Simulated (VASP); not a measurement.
## BaF2 (Frankdicksonite): the relaxed cell at several levels of theory

Which functional gives which lattice for BaF2 (Frankdicksonite)? The starting structure is a measured crystal structure from the Crystallography Open Database. The first relaxation on each setting starts from this cell expanded by 3 % in volume.

Calculated with VASP 6.6.1; Kohn-Sham DFT with plane waves and PAW; PBEsol, LDA, PBE, PBEsol + D3(BJ), r2SCAN, r2SCAN + rVV10, vdW-DF-cx and RPBE.

## (1) The structure

Symmetry: Fm-3m, No. 225, cubic system. The conventional cell has a = 6.200 Å, b = 6.200 Å, c = 6.200 Å, α = 90.00°, β = 90.00°, γ = 90.00°. Nearest to Ba lie 8 F at 2.68 Å. Nearest to F lie 4 Ba at 2.68 Å. Farther neighbours and most contacts between anions are not listed.

## (2) Relaxation with PBEsol

PBEsol restores the gradient expansion of exchange and is tuned for the cells of solids. This run starts from the cell of an earlier relaxation, which isn't shown; the restart sets up the plane waves anew.

Input file INCAR:

```
SYSTEM = BaF2
PREC = Accurate
ENCUT = 520
EDIFF = 1E-06
NELM = 100
ISMEAR = 0
SIGMA = 0.03
LREAL = .FALSE.
ALGO = Normal
GGA = PS
NBANDS = 18
LORBIT = 11
LWAVE = .FALSE.
LCHARG = .FALSE.
KPAR = 4
IBRION = 2
NSW = 50
ISIF = 3
EDIFFG = -0.006
```

Input file POSCAR:

```
BaF2
1.0
    0.0000000000      3.0895204567      3.0895204567
    3.0895204567      0.0000000000      3.0895204567
    3.0895204567      3.0895204567      0.0000000000
Ba F
1 2
Direct
    0.0000000000      0.0000000000      0.0000000000
    0.7500000000      0.7500000000      0.7500000000
    0.2500000000      0.2500000000      0.2500000000
```

Input file KPOINTS:

```
Automatic mesh
0
Gamma
6 6 6
0 0 0
```

The projector-augmented-wave data sets are Ba_sv and F (PBE family, release 64).

Started as:

```sh
> mpirun -np 4 vasp_std
```

The log of the run:

```text
[banner, memory and clock lines left out]
running    4 mpi-ranks, on    1 nodes
 distrk:  each k-point on    1 cores,    4 groups
 distr:  one band on    1 cores,    1 groups

 POSCAR found type information on POSCAR BaF
 POSCAR found :  2 types and       3 ions
|                                                                             |
|               ----> ADVICE to this user running VASP <----                  |
|                                                                             |
|     You enforced a specific xc type in the INCAR file but a different       |
|     [... a line on the potential file left out ...]
|     I HOPE YOU KNOW WHAT YOU ARE DOING!                                     |
|                                                                             |

 LDA part: xc-table for (Slater+PW92), standard interpolation
 POSCAR, INCAR and KPOINTS ok, starting setup
 FFT: planning ... GRIDC
 FFT: planning ... GRID_SOFT
 FFT: planning ... GRID
 WAVECAR not read
 entering main loop
       N       E                     dE             d eps       ncg     rms          rms(c)
DAV:   1     0.147560729616E+03    0.14756E+03   -0.13170E+04   576   0.125E+03
DAV:   2    -0.122822750401E+02   -0.15984E+03   -0.15561E+03   736   0.272E+02
DAV:   3    -0.190537189043E+02   -0.67714E+01   -0.67540E+01   750   0.584E+01
DAV:   4    -0.191518949110E+02   -0.98176E-01   -0.98127E-01   742   0.644E+00
DAV:   5    -0.191550483688E+02   -0.31535E-02   -0.31532E-02   718   0.819E-01    0.800E+00
DAV:   6    -0.176498820750E+02    0.15052E+01   -0.67626E+00   598   0.201E+01    0.436E+00
DAV:   7    -0.176264534004E+02    0.23429E-01   -0.25935E-01   624   0.400E+00    0.220E+00
DAV:   8    -0.176314589987E+02   -0.50056E-02   -0.49927E-02   702   0.238E+00    0.276E-01
DAV:   9    -0.176383999393E+02   -0.69409E-02   -0.10633E-02   626   0.685E-01    0.138E-01
DAV:  10    -0.176416860936E+02   -0.32862E-02   -0.45830E-03   602   0.395E-01    0.393E-02
DAV:  11    -0.176416766087E+02    0.94849E-05   -0.14407E-04   730   0.917E-02    0.193E-02
DAV:  12    -0.176417155752E+02   -0.38966E-04   -0.76770E-05   596   0.525E-02    0.411E-03
DAV:  13    -0.176417156349E+02   -0.59696E-07   -0.70832E-07   638   0.608E-03
   1 F= -.17641716E+02 E0= -.17641716E+02  d E =-.176417E+02
 curvature:   0.00 expect dE= 0.000E+00 dE for cont linesearch  0.000E+00
 trial: gam= 0.00000 g(F)=  0.111E-47 g(S)=  0.999E-05 ort = 0.000E+00 (trialstep = 0.100E+01)
 search vector abs. value=  0.999E-05
 reached required accuracy - stopping structural energy minimisation
```

Elapsed: 6.6 s, on 4 MPI ranks of AMD EPYC 7R43, shared host; peak memory 0.59 GiB; 22 s of CPU time.

Lines that name or quote the potential files are left out of all logs, and their timing lines are given in words.

From OUTCAR (step 2):

```text
ion  position               nearest neighbor table
   1  0.000  0.000  0.000-   2 2.68   2 2.68   2 2.68   3 2.68   3 2.68   3 2.68   3 2.68   2 2.68

  LATTYP: Found a face centered cubic cell.
 ALAT       =     6.1790409134

 Subroutine GETGRP returns: Found 48 space group operations
 (whereof 48 operations were pure point group operations)

The static configuration has the point symmetry O_h .

 Found     16 irreducible k-points:

   k-points           NKPTS =     16   k-points in BZ     NKDIM =     16   number of bands    NBANDS=     18

   dimension x,y,z NGX =    32 NGY =   32 NGZ =   32
   dimension x,y,z NGXF=    64 NGYF=   64 NGZF=   64

   ENCUT  =  520.0 eV  38.22 Ry    6.18 a.u.   8.12  8.12  8.12*2*pi/ulx,y,z

   NELECT =      24.0000    total number of electrons

 k-points in reciprocal lattice and weights: Automatic mesh
   0.00000000  0.00000000  0.00000000       0.005
   0.16666667  0.00000000  0.00000000       0.037
   0.33333333  0.00000000  0.00000000       0.037
   0.50000000  0.00000000  0.00000000       0.019
   0.16666667  0.16666667  0.00000000       0.028
   0.33333333  0.16666667  0.00000000       0.111
   0.50000000  0.16666667  0.00000000       0.111
  -0.33333333  0.16666667  0.00000000       0.111
  -0.16666667  0.16666667  0.00000000       0.056
[...]
-0.33333333  0.33333333  0.16666667       0.111
  -0.33333333  0.50000000  0.16666667       0.056

 average (electrostatic) potential at core
       1 -36.8646       2 -77.4455       3 -77.4455

 E-fermi :  -2.0195

 k-point     1 :       0.0000    0.0000    0.0000
  band No.  band energies     occupation
    ...
      8      -3.7090      2.00000
      9      -3.7090      2.00000
     10      -2.2328      2.00000
     11      -2.2327      2.00000
     12      -2.2327      2.00000
     13       4.5207      0.00000
     14       6.9954      0.00000
     15       6.9954      0.00000
     16       9.2584      0.00000
     17       9.2584      0.00000
    ...

 k-point     2 :       0.1667    0.0000    0.0000
  band No.  band energies     occupation
    ...
      8      -3.5916      2.00000
      9      -3.4137      2.00000
     10      -2.4226      2.00000
     11      -2.2695      2.00000
     12      -2.2695      2.00000
     13       5.1284      0.00000
     14       6.9856      0.00000
     15       6.9856      0.00000
     16       8.9381      0.00000
     17       9.2837      0.00000
    ...

 k-point     3 :       0.3333    0.0000    0.0000
  band No.  band energies     occupation
    ...
      8      -3.3787      2.00000
      9      -2.8269      2.00000
     10      -2.7101      2.00000
     11      -2.3154      2.00000
     12      -2.3154      2.00000
     13       6.2475      0.00000
     14       6.9931      0.00000
     15       6.9931      0.00000
     16       8.2728      0.00000
     17       9.3750      0.00000
    ...

  Total       -0.0143928     -0.0143928     -0.0143928      0.0000000      0.0000000     -0.0000000
  in kB       -0.3909794     -0.3909794     -0.3909794      0.0000000      0.0000000     -0.0000000
  external PRESSURE =      -0.3909794 kB  Pullay stress =       0.0000000 kB

  energy-cutoff  :      520.00
  volume of cell :       58.98
      direct lattice vectors                 reciprocal lattice vectors
     0.000000000  3.089520457  3.089520457    -0.161837414  0.161837414  0.161837414
     3.089520457  0.000000000  3.089520457     0.161837414 -0.161837414  0.161837414
     3.089520457  3.089520457  0.000000000     0.161837414  0.161837414 -0.161837414

 POSITION                                       TOTAL-FORCE (eV/Angst)
 -----------------------------------------------------------------------------------
      0.00000      0.00000      0.00000         0.000000      0.000000     -0.000000
      4.63428      4.63428      4.63428        -0.000000     -0.000000     -0.000000
      1.54476      1.54476      1.54476         0.000000      0.000000      0.000000
 -----------------------------------------------------------------------------------
    total drift:                               -0.000000     -0.000000      0.000000

  FREE ENERGIE OF THE ION-ELECTRON SYSTEM (eV)
  ---------------------------------------------------
  free  energy   TOTEN  =       -17.6417156349 eV

  energy  without entropy=      -17.6417156349  energy(sigma->0) =      -17.64171563

 reached required accuracy - stopping structural energy minimisation

 total charge
# of ion       s       p       d       tot
------------------------------------------
    1        1.995   5.636   0.242   7.872
    2        1.732   4.348   0.000   6.080
    3        1.732   4.348   0.000   6.080
--------------------------------------------------
tot          5.459  14.332   0.242  20.033

[... 3 further parts left out ...]
```

CONTCAR:

```
BaF2
   1.00000000000000
     0.0000000000000000    3.0895204566999999    3.0895204566999999
     3.0895204566999999    0.0000000000000000    3.0895204566999999
     3.0895204566999999    3.0895204566999999    0.0000000000000000
  Ba              F
     1     2
Direct
     0.0000000000000000    0.0000000000000000    0.0000000000000000
     0.7500000000000000    0.7500000000000000    0.7500000000000000
     0.2500000000000000    0.2500000000000000    0.2500000000000000
```

The PAW data sets were made with PBE, which is usual practice but a small mismatch for other functionals. The run keeps the 48 symmetry operations of its start, so it cannot find a distortion of lower symmetry.

With PBEsol the relaxed cell holds 19.660 Å³ an atom, -1.02 % against the measured cell, with a = 6.179 Å.

## (3) Relaxation with LDA

LDA, the lowest rung, knows the local density alone. This run starts from the cell of an earlier relaxation, which isn't shown; the restart sets up the plane waves anew.

INCAR: that of step 2 with these lines changed.

```diff
@@ -9,3 +9,3 @@
 ALGO = Normal
-GGA = PS
+GGA = CA
 NBANDS = 18
```

Input file POSCAR:

```
BaF2
1.0
    0.0000000000      3.0448410775      3.0448410775
    3.0448410775      0.0000000000      3.0448410775
    3.0448410775      3.0448410775      0.0000000000
Ba F
1 2
Direct
    0.0000000000      0.0000000000      0.0000000000
    0.7500000000      0.7500000000      0.7500000000
    0.2500000000      0.2500000000      0.2500000000
```

KPOINTS is that of step 2.

PAW data sets: Ba_sv and F (LDA family, release 64).

Started as:

```sh
> mpirun -np 4 vasp_std
```

The log of the run:

```text
[banner, memory and clock lines left out]
running    4 mpi-ranks, on    1 nodes
[...]
LDA part: xc-table for (Slater(with rela. corr.)+CA(PZ))
 , standard interpolation
 POSCAR, INCAR and KPOINTS ok, starting setup
[...]
entering main loop
       N       E                     dE             d eps       ncg     rms          rms(c)
DAV:   1     0.146382253434E+03    0.14638E+03   -0.13214E+04   576   0.126E+03
DAV:   2    -0.133061965049E+02   -0.15969E+03   -0.15590E+03   698   0.276E+02
DAV:   3    -0.202212075186E+02   -0.69150E+01   -0.68883E+01   734   0.582E+01
DAV:   4    -0.203368546439E+02   -0.11565E+00   -0.11558E+00   726   0.681E+00
[...]
DAV:  12    -0.186259189864E+02   -0.63133E-05   -0.47230E-05   640   0.476E-02    0.118E-02
DAV:  13    -0.186259152471E+02    0.37393E-05   -0.16149E-05   664   0.275E-02    0.178E-03
DAV:  14    -0.186259152566E+02   -0.94547E-08   -0.32143E-07   364   0.480E-03
   1 F= -.18625915E+02 E0= -.18625915E+02  d E =-.186259E+02
[...]
reached required accuracy - stopping structural energy minimisation
```

Wall time 5.8 s (4 MPI ranks); peak memory 0.51 GiB; 19 s of CPU time.

Parts of OUTCAR (step 3):

```text
  Total        0.0013262      0.0013262      0.0013262      0.0000000      0.0000000      0.0000000
  in kB        0.0376367      0.0376367      0.0376367      0.0000000      0.0000000      0.0000000
  external PRESSURE =       0.0376367 kB  Pullay stress =       0.0000000 kB

 POSITION                                       TOTAL-FORCE (eV/Angst)
 -----------------------------------------------------------------------------------
      0.00000      0.00000      0.00000         0.000000      0.000000     -0.000000
      4.56726      4.56726      4.56726        -0.000000     -0.000000     -0.000000
      1.52242      1.52242      1.52242         0.000000      0.000000      0.000000
 -----------------------------------------------------------------------------------
    total drift:                               -0.000000     -0.000000      0.000000

  FREE ENERGIE OF THE ION-ELECTRON SYSTEM (eV)
  ---------------------------------------------------
  free  energy   TOTEN  =       -18.6259152566 eV

  energy  without entropy=      -18.6259152566  energy(sigma->0) =      -18.62591526

[... 2 parts as in an earlier step ...]

[... 2 further parts left out ...]
[key lines of the parts left out:]
E-fermi :  -2.1042
```

With LDA the relaxed cell holds 18.819 Å³ an atom, -5.25 % against the measured cell, with a = 6.090 Å. That is -4.28 % from PBEsol.

## (4) Relaxation with PBE

PBE, the usual starting point, adds the gradient of the density.

INCAR: that of step 3 with these lines changed.

```diff
@@ -9,3 +9,3 @@
 ALGO = Normal
-GGA = CA
+GGA = PE
 NBANDS = 18
```

Input file POSCAR:

```
BaF2
1.0
    0.0000000000      3.1307455606      3.1307455606
    3.1307455606      0.0000000000      3.1307455606
    3.1307455606      3.1307455606      0.0000000000
Ba F
1 2
Direct
    0.0000000000      0.0000000000      0.0000000000
    0.7500000000      0.7500000000      0.7500000000
    0.2500000000      0.2500000000      0.2500000000
```

KPOINTS is that of step 3.

PAW data sets: Ba_sv and F (PBE family, release 64).

Started as:

```sh
> mpirun -np 4 vasp_std
```

The log of the run:

```text
[banner, memory and clock lines left out]
running    4 mpi-ranks, on    1 nodes
[...]
LDA part: xc-table for (Slater+PW92), standard interpolation
 POSCAR, INCAR and KPOINTS ok, starting setup
[...]
entering main loop
       N       E                     dE             d eps       ncg     rms          rms(c)
DAV:   1     0.153641308633E+03    0.15364E+03   -0.13058E+04   576   0.124E+03
DAV:   2    -0.110833594901E+02   -0.16472E+03   -0.15910E+03   726   0.273E+02
DAV:   3    -0.187959394506E+02   -0.77126E+01   -0.76895E+01   732   0.614E+01
DAV:   4    -0.189078795932E+02   -0.11194E+00   -0.11188E+00   752   0.678E+00
[...]
DAV:  11    -0.171271877342E+02    0.12539E-04   -0.26321E-04   740   0.125E-01    0.204E-02
DAV:  12    -0.171272082067E+02   -0.20472E-04   -0.58580E-05   600   0.534E-02    0.267E-03
DAV:  13    -0.171272085221E+02   -0.31543E-06   -0.80056E-07   632   0.703E-03
   1 F= -.17127209E+02 E0= -.17127209E+02  d E =-.171272E+02
[...]
N       E                     dE             d eps       ncg     rms          rms(c)
DAV:   1    -0.171529957743E+02   -0.25788E-01   -0.50112E-01   580   0.585E+00    0.124E+00
DAV:   2    -0.171304351965E+02    0.22561E-01   -0.11487E-01   590   0.239E+00    0.213E-01
DAV:   3    -0.171287188446E+02    0.17164E-02   -0.37964E-03   634   0.497E-01    0.122E-01
DAV:   4    -0.171282451648E+02    0.47368E-03   -0.21904E-03   802   0.282E-01    0.340E-02
DAV:   5    -0.171282555582E+02   -0.10393E-04   -0.37100E-05   634   0.493E-02    0.203E-02
DAV:   6    -0.171282625760E+02   -0.70179E-05   -0.21224E-05   680   0.375E-02    0.503E-03
DAV:   7    -0.171282631658E+02   -0.58974E-06   -0.14120E-06   636   0.709E-03
   2 F= -.17128263E+02 E0= -.17128263E+02  d E =-.105464E-02
 trial-energy change:   -0.001055  1 .order   -0.001052   -0.002245    0.000141
 step:   0.9411(harm=  0.9411)  dis= 0.00000  next Energy=   -17.128265 (dE=-0.106E-02)
 reached required accuracy - stopping structural energy minimisation
```

Wall time 15 s (4 MPI ranks); peak memory 0.71 GiB.

From OUTCAR (step 4):

```text
  Total       -0.0135039     -0.0135039     -0.0135039      0.0000000      0.0000000     -0.0000000
  in kB       -0.3488857     -0.3488857     -0.3488857      0.0000000      0.0000000     -0.0000000
  external PRESSURE =      -0.3488857 kB  Pullay stress =       0.0000000 kB

 POSITION                                       TOTAL-FORCE (eV/Angst)
 -----------------------------------------------------------------------------------
      6.28321      6.28321      6.28321         0.000000      0.000000     -0.000000
      4.71241      4.71241      4.71241        -0.000000     -0.000000     -0.000000
      1.57080      1.57080      1.57080         0.000000      0.000000      0.000000
 -----------------------------------------------------------------------------------
    total drift:                                0.000000      0.000000      0.000000

  FREE ENERGIE OF THE ION-ELECTRON SYSTEM (eV)
  ---------------------------------------------------
  free  energy   TOTEN  =       -17.1282631658 eV

  energy  without entropy=      -17.1282631658  energy(sigma->0) =      -17.12826317

[... 2 parts as in an earlier step ...]

[... 2 further parts left out ...]
[key lines of the parts left out:]
E-fermi :  -2.0182
```

With PBE the relaxed cell holds 20.671 Å³ an atom, +4.08 % against the measured cell, with a = 6.283 Å. That is +5.14 % from PBEsol.

## (5) Relaxation with PBEsol + D3(BJ)

D3 with Becke-Johnson damping keeps a finite attraction at short range. This run starts from the cell of an earlier relaxation, which isn't shown; the restart sets up the plane waves anew.

INCAR: that of step 4 with these lines changed.

```diff
@@ -9,3 +9,4 @@
 ALGO = Normal
-GGA = PE
+GGA = PS
+IVDW = 12
 NBANDS = 18
```

Input file POSCAR:

```
BaF2
1.0
    0.0000000000      3.0688433068      3.0688433068
    3.0688433068      0.0000000000      3.0688433068
    3.0688433068      3.0688433068      0.0000000000
Ba F
1 2
Direct
    0.0000000000      0.0000000000      0.0000000000
    0.7500000000      0.7500000000      0.7500000000
    0.2500000000      0.2500000000      0.2500000000
```

KPOINTS is that of step 4.

Started as:

```sh
> mpirun -np 4 vasp_std
```

The log of the run:

```text
[banner, memory and clock lines left out]
running    4 mpi-ranks, on    1 nodes
[...]
[... a notice as in an earlier step ...]

 LDA part: xc-table for (Slater+PW92), standard interpolation
 POSCAR, INCAR and KPOINTS ok, starting setup
[...]
entering main loop
       N       E                     dE             d eps       ncg     rms          rms(c)
DAV:   1     0.150148614925E+03    0.15015E+03   -0.13166E+04   576   0.125E+03
DAV:   2    -0.114250878253E+02   -0.16157E+03   -0.15408E+03   714   0.270E+02
DAV:   3    -0.190132153548E+02   -0.75881E+01   -0.75611E+01   712   0.611E+01
DAV:   4    -0.191377100613E+02   -0.12449E+00   -0.12442E+00   738   0.736E+00
[...]
DAV:  11    -0.176355900838E+02    0.50176E-05   -0.18783E-04   730   0.105E-01    0.217E-02
DAV:  12    -0.176356217406E+02   -0.31657E-04   -0.84396E-05   602   0.580E-02    0.358E-03
DAV:  13    -0.176356218463E+02   -0.10568E-06   -0.80682E-07   618   0.687E-03
   1 F= -.18078638E+02 E0= -.18078638E+02  d E =-.180786E+02
[...]
reached required accuracy - stopping structural energy minimisation
```

It took 6.6 s on 4 MPI ranks; peak memory 0.63 GiB; 22 s of CPU time.

From OUTCAR (step 5):

```text
 Edisp (eV)   -0.44302

  Total      -0.00947    -0.00947    -0.00947     0.00000     0.00000     0.00000
  in kB      -0.26240    -0.26240    -0.26240     0.00000     0.00000     0.00000
  external pressure =       -0.26 kB  Pullay stress =        0.00 kB

 POSITION                                       TOTAL-FORCE (eV/Angst)
 -----------------------------------------------------------------------------------
      0.00000      0.00000      0.00000         0.000000     -0.000000      0.000000
      4.60326      4.60326      4.60326         0.000000      0.000000     -0.000000
      1.53442      1.53442      1.53442        -0.000000     -0.000000      0.000000
 -----------------------------------------------------------------------------------
    total drift:                               -0.000000     -0.000000      0.000000

  FREE ENERGIE OF THE ION-ELECTRON SYSTEM (eV)
  ---------------------------------------------------
  free  energy   TOTEN  =       -18.0786382987 eV

  energy  without entropy=      -18.0786382987  energy(sigma->0) =      -18.07863830

[... 2 parts as in an earlier step ...]

[... 2 further parts left out ...]
[key lines of the parts left out:]
E-fermi :  -1.9313
```

With PBEsol + D3(BJ) the relaxed cell holds 19.268 Å³ an atom, -2.99 % against the measured cell, with a = 6.138 Å. That is -1.99 % from PBEsol.

(Part 1 of 2 ends here.)

[Lines on the potential files, build, host, timing and source positions are cut from VASP's logs without a mark.]

[Logs are printed without paths, hosts, clocks, repeated set-up lines and the standing remarks that a program may print on its own settings, such as how far it seeks lower states.]

[Hosts, paths, dates, database ids (printed as entryN), source tags and the programs' standing remarks are cut or masked in the printed files.]
